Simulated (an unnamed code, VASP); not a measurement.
# ZrCl4 (P2/c) in two plane-wave programs, part 2 of 2

Aim: how closely do two programs agree when they are given the same cell, functional and k mesh? The cell is taken from a series of runs on this material, whose earlier steps may have relaxed, scaled, displaced or heated it; both programs get it as it stands.

VASP 6.6.1 and the unnamed code.

So far: The structure; VASP: relaxation of cell and atoms, r2SCAN.

## (3) the unnamed code: relaxation of cell and atoms, r2SCAN

Level of this step: the unnamed code beside VASP: Kohn-Sham DFT, plane waves, r2SCAN (unnamed code).

The unnamed code runs on its default PAW (the set named soft_2) files.

The same cell, functional, mesh and smearing now go to the unnamed code.

Contents of input.yaml:

```yaml
crystal:
  lattice:
    - [6.4813154, 0.0, 0.0]
    - [0.0, 7.5851058, 0.0]
    - [-1.9898932, 0.0, 5.9367445]
  atoms:
    - { symbol: Zr, position: [0.0, 0.83682824, 0.75] }
    - { symbol: Zr, position: [0.0, 0.16317176, 0.25] }
    - { symbol: Cl, position: [0.74912272, 0.35878023, 0.0220203] }
    - { symbol: Cl, position: [0.22322772, 0.89461195, 0.49667219] }
    - { symbol: Cl, position: [0.77677228, 0.10538805, 0.50332781] }
    - { symbol: Cl, position: [0.25087728, 0.64121977, 0.9779797] }
    - { symbol: Cl, position: [0.77677228, 0.89461195, 0.00332781] }
    - { symbol: Cl, position: [0.74912272, 0.64121977, 0.5220203] }
    - { symbol: Cl, position: [0.25087728, 0.35878023, 0.4779797] }
    - { symbol: Cl, position: [0.22322772, 0.10538805, 0.99667219] }
basis:
  ecutwfc: 500
  xc_grid: 2
hamiltonian:
  xc: r2scan
kpoints:
  mp_grid: { grid: [5, 4, 5] }
scf:
  occupations: { method: fermi_dirac, width: 0.01 }
  max_iter: 150
output:
  forces: true
  stress: true
relax:
  f_tol: 0.01
  max_steps: 60
  cell: {}
checkpoint:
  write: "../r2scan.run"
  compress: false
  write_wavefunctions: false
  write_every: 100000
```

Launch:

```console
dft run input.yaml --threads 1 --pin off --max-ram 2355MiB --backend cpu --events-out ev --progress --plain --runs-dir out
```

Numbers of over 12 decimals in the logs are rounded to 6 here.

Log:

```text
Engine: dft, aarch64-unknown-linux-gnu
Pseudopotentials: kind: paw
Pseudopotential: Zr, paw, valence charge 12, recommended cutoff 500 eV (meta_gga), Zr.paw
Pseudopotential: Cl, paw, valence charge 7, recommended cutoff 500 eV (meta_gga), Cl.paw
Functional definition: r2SCAN
  parameter k0 = 0.174
  parameter k1 = 0.065
  parameter a1 = 4.9479
  exchange = r2scan_x(k0 = k0, k1 = k1, a1 = a1)
  correlation = r2scan_c
Crystal: 10 atoms, lattice volume = 291.859 Å³
Basis set: ecut = 500 eV, 7411 PW (Γ), exchange–correlation on 96×120×96 points (8 copies of the dense FFT grid, shifted against one another)
Bands: 50, of which v1, the nominal top of the filled ones, is band 40 counted from 1 (39 counted from 0)
Symmetry: 4 space group operations
Space group: P2/c (ITA 13), of the structure as read, at distance tolerance 6.6e-5 Å
k-points: 39 of 100
Non-local potential: Zr, projectors of the file, l = 0: 3, l = 1: 2, l = 2: 2, l = 3: 2
Non-local potential: Cl, projectors of the file, l = 0: 2, l = 1: 2, l = 2: 2
PAW form: soft (Blöchl's): semilocal exchange-correlation on the pseudo side does not see the compensation charge
PAW frozen core: Zr, regenerated for the run's functional (the file was generated under x = pbe(κ = 0.804, μ = 0.219515), c = pbe(β = 0.066725))
PAW frozen core: Cl, regenerated for the run's functional (the file was generated under x = pbe(κ = 0.804, μ = 0.219515), c = pbe(β = 0.066725))
PAW one-centre angular grid: Zr, 590 points (default); XC on 160 Gauss nodes
PAW one-centre angular grid: Cl, 302 points (default); XC on 160 Gauss nodes
Initial density: superposition of atomic densities (neutral atoms: chi_scale 0, normalization atom), corrected by the library's trained network
Initial wavefunctions: pseudopotential atomic-orbital guess
Functional: x = r2scan, c = r2scan; τ floored in thin density (d = 2e-4 eV/Å³)
SCF iter   1: F=—  HF=-17079.243564 eV  |F-HF|=—  |Δ(HF+E_count)|=         —  Δρ=6.38e-3  dr2=2.71e-1  dr2_τ=9.26e-2  ethr=1.77e-3  ⟨swp⟩=9.1  Hψ=8209  notcnv=0
preconditioner: auto → Resta (q_TF=auto, 2.199 Å⁻¹)  ε∞=4.1  [insulator: Δε(μ)=4.325 eV  Ē_g=9.918 eV  σ=0.010 eV  W_gap=1.00  n_scr=52 (ndim 8)  ℏωp=17.4 eV  f_vac=0.104  D(μ)=0.00/eV (n_scr^D=0)  ε∞_Penn≈4.1]
SCF iter   2: F=—  HF=-17079.249691 eV  |F-HF|=—  |Δ(HF+E_count)|=   6.13e-3  Δρ=3.01e-3  dr2=2.05e-2  dr2_τ=5.75e-3  ethr=3.39e-4  ⟨swp⟩=4.0  Hψ=4290  notcnv=0  defer=156
SCF iter   3: F=—  HF=-17079.247890 eV  |F-HF|=—  |Δ(HF+E_count)|=   1.80e-3  Δρ=1.14e-3  dr2=3.08e-3  dr2_τ=2.30e-4  ethr=2.56e-5  ⟨swp⟩=2.9  Hψ=3467  notcnv=0  defer=39
automatic band count: iteration 3 solves 47 bands in place of 50: the levels show a gap, and the empty bands left out lie too high to hold charge; the band table lists the bands solved (type scf.n_extra_bands for more)
SCF iter   4: F=—  HF=-17079.247994 eV  |F-HF|=—  |Δ(HF+E_count)|=   1.04e-4  Δρ=1.82e-4  dr2=8.25e-5  dr2_τ=8.00e-6  ethr=3.85e-6  ⟨swp⟩=2.0  Hψ=2928  notcnv=0  defer=39
SCF iter   5: F=—  HF=-17079.248071 eV  |F-HF|=—  |Δ(HF+E_count)|=   7.71e-5  Δρ=3.90e-5  dr2=6.13e-6  dr2_τ=4.60e-7  ethr=1.03e-7  ⟨swp⟩=3.1  Hψ=3941  notcnv=0  defer=39
SCF iter   6: F=—  HF=-17079.248075 eV  |F-HF|=—  |Δ(HF+E_count)|=   4.22e-6  Δρ=9.06e-6  dr2=3.96e-7  dr2_τ=3.35e-8  ethr=7.66e-9  ⟨swp⟩=2.0  Hψ=2875  notcnv=0  defer=39
SCF iter   7: F=-17079.248076 eV  HF=-17079.248076 eV  |F-HF|=7.79e-9  |Δ(HF+E_count)|=   3.48e-7  Δρ=3.27e-6  dr2=3.78e-8  dr2_τ=2.38e-9  ethr=1.25e-10  ⟨swp⟩=4.5  Hψ=6264  notcnv=0
SCF 1 converged in 7 iterations: F = -17079.248076 eV  dr2 = 3.78e-8
  greatest PAW one-centre occupation: 0.988 electrons in one spin orbital (limit 2), on the Zr atom at site 1 (counted from 0), in its partial waves of l = 1
relax step   1: F+E_penalty+E_count = -17079.24807584 eV  Δ(F+E_penalty+E_count) = +0.000e0 eV  max|allowed force component| = 1.890e-2 eV/Å  Δτ_max = 0.0000 Å  P = +0.077 GPa  Ω = 291.859 Å³  (7 SCF iters, dr2 threshold 1.00e-7 eV, accepted)
[...]
relax step   3: F+E_penalty+E_count = -17079.24859903 eV  Δ(F+E_penalty+E_count) = -1.180e-4 eV  max|allowed force component| = 1.289e-2 eV/Å  Δτ_max = 0.0048 Å  P = -0.042 GPa  Ω = 295.170 Å³  energy of the carried Pulay correction = -4.532e-4 eV  (6 SCF iters, dr2 threshold 2.20e-8 eV, accepted)
[...]
relax step   4: F+E_penalty+E_count = -17079.24869180 eV  Δ(F+E_penalty+E_count) = -9.277e-5 eV  max|allowed force component| = 2.459e-3 eV/Å  Δτ_max = 0.0018 Å  P = -0.009 GPa  Ω = 294.987 Å³  energy of the carried Pulay correction = -4.282e-4 eV  (5 SCF iters, dr2 threshold 1.04e-8 eV, accepted)
[...]
relax step   5: F+E_penalty+E_count = -17079.24911874 eV  Δ(F+E_penalty+E_count) = -4.269e-4 eV  max|allowed force component| = 2.448e-3 eV/Å  Δτ_max = 0.0000 Å  P = -0.009 GPa  Ω = 294.987 Å³  stress off target by 1.75e-2 GPa  SCF on the basis re-selected at this cell (its energy is not comparable with the rows above)  (5 SCF iters)
basis re-selected at this cell: Δ(F+E_penalty+E_count) = -4.269e-4 eV, ΔP = +0.000 GPa vs the last step (what re-selecting the basis moved, of the pressure what is left beyond the Pulay correction that the steps carried, after the strain that the cell walked since its last selection, with what the two solves' SCF thresholds leave and, on support functions, any second-order correction that the steps lacked; it is no m [...]
SCF converged after 5 iterations
Free energy (F): -17079.249119 eV
Harris-Foulkes:  -17079.249119 eV  (|F-HF|=1.46e-11)
Internal energy: -17079.249119 eV  (E = F + TS)
E sigma→0 (E₀):  -17079.249119 eV
Fermi energy:    2.844759 eV
--- Per-component energies (eV) ---
  E_band       = -745.692615
  E_kinetic    = 1944.344803
  E_local      = -5042.089358  (includes V_loc(G=0)·N_el)
  E_nonlocal   = 379.552425
  E_hartree    = 1754.019601
  E_xc         = -1142.867181
  E_vxc        = -1497.893726  (∫ρ·V_xc dr)
  E_paw        = -11270.865606  (= ΣΔE_a)
  E_vpaw       = -119.668800  (= ΣTr[D̂ρ^β])
  E_aug_tail   = 0.000315  (compensation charges beyond the density's cutoff)
  E_vtau       = 82.022737  (kinetic-family band-sum trace: ∫τ·v_τ [+ j·A + Jᵃ·Aᵃ] dr)
  E_ewald      = -3699.923380
  E_core_change = -1.420738  (= ΣΔE_core)
  E_smearing   = -0.000000  (= −TS)
  E_closure    = -0.000000  (closes the sum)
  Σ components = -17079.249119   (vs F -17079.249119, Δ=0.00e0)
--- Forces (eV/Å), atoms counted from 1 ---
  atom   1  Zr    -0.00000000     0.00244785     0.00000000
  atom   2  Zr     0.00000000    -0.00244785    -0.00000000
  atom   3  Cl    -0.00227526    -0.00148635     0.00141458
  atom   4  Cl    -0.00145630     0.00182689     0.00022760
  atom   5  Cl     0.00145630    -0.00182689    -0.00022760
  atom   6  Cl     0.00227526     0.00148635    -0.00141458
  atom   7  Cl     0.00145630     0.00182689    -0.00022760
  atom   8  Cl    -0.00227526     0.00148635     0.00141458
  atom   9  Cl     0.00227526    -0.00148635    -0.00141458
  atom  10  Cl    -0.00145630    -0.00182689     0.00022760
  max |Σ_I F_I| component: 8.67e-19 eV/Å
--- Stress (GPa, compression-positive) ---
        0.002476       0.000000       0.008945
        0.000000      -0.017492      -0.000000
        0.008946      -0.000000      -0.011681
  P = ⅓ Tr σ = -0.0089 GPa (-0.089 kbar)
--- Relaxed structure (4 steps of the walk, 4 accepted, 1 SCFs on fresh bases) ---
  F+E_penalty+E_count = -17079.24911874 eV   max|allowed force component| = 2.448e-3 eV/Å   (the final SCF, on the basis selected at the relaxed cell)
  cell:  # Å, volume = 294.9869 Å³
    - [6.507349, 0.0, 0.000628883]
    - [0.0, 7.605378, 0.0]
    - [-1.997310, 0.0, 5.960240]
  atoms:
    - { symbol: Zr, position: [2.7755575615628914e-17, 0.837978, 0.750000] }
    - { symbol: Zr, position: [0.0, 0.162022, 0.250000] }
    - { symbol: Cl, position: [0.750026, 0.357607, 0.023880] }
    - { symbol: Cl, position: [0.221961, 0.894894, 0.496428] }
    - { symbol: Cl, position: [0.778039, 0.105106, 0.503572] }
    - { symbol: Cl, position: [0.249974, 0.642393, 0.976120] }
    - { symbol: Cl, position: [0.778039, 0.894894, 0.00357163] }
    - { symbol: Cl, position: [0.750026, 0.642393, 0.523880] }
    - { symbol: Cl, position: [0.249974, 0.357607, 0.476120] }
    - { symbol: Cl, position: [0.221961, 0.105106, 0.996428] }
```

Run time: 5.2 min. Hardware: 1 thread of Arm Neoverse V1, shared host.

## (4) Differences

Known differences besides the potentials themselves: VASP keeps PBE cores, the unnamed code makes them for the functional; the cutoff is 500 eV in the unnamed code and 550 eV in VASP; the unnamed code adds a Pulay correction to the stress that steers its cell, VASP none. Total energies have different zeros and are not compared.

Both answers:

| quantity | unnamed code | VASP | difference |
| --- | --- | --- | --- |
| volume (Å³) | 294.99 | 292.22 | +0.95 % |
| edge a after relaxation, in the typed setting (Å) | 6.507 | 6.484 | +0.37 % |
| edge b after relaxation, in the typed setting (Å) | 7.605 | 7.576 | +0.39 % |
| edge c after relaxation, in the typed setting (Å) | 6.286 | 6.277 | +0.14 % |

## (5) What came out

```yaml
difference_in_volume_relaxation_of_cell_and_atoms_r2scan: 0.95 %
```

In words: The difference in volume is 0.95 % (relaxation of cell and atoms, r2SCAN), within the 1.2 % picked in this series as the mark of a large difference, as far as the stopping tolerances let one tell. Such differences can come from data sets, numerical settings and the points named under the comparisons, not from the functional's error against experiment.

[Lines on the potential files, build, host, timing and source positions are cut from VASP's logs without a mark.]

[Logs are printed without paths, hosts, clocks, repeated set-up lines and the standing remarks that a program may print on its own settings, such as how far it seeks lower states.]

[Hosts, paths, dates, database ids (printed as entryN), source tags and the programs' standing remarks are cut or masked in the printed files.]

[VASP runs that did not converge can be left out without a line of their own.]
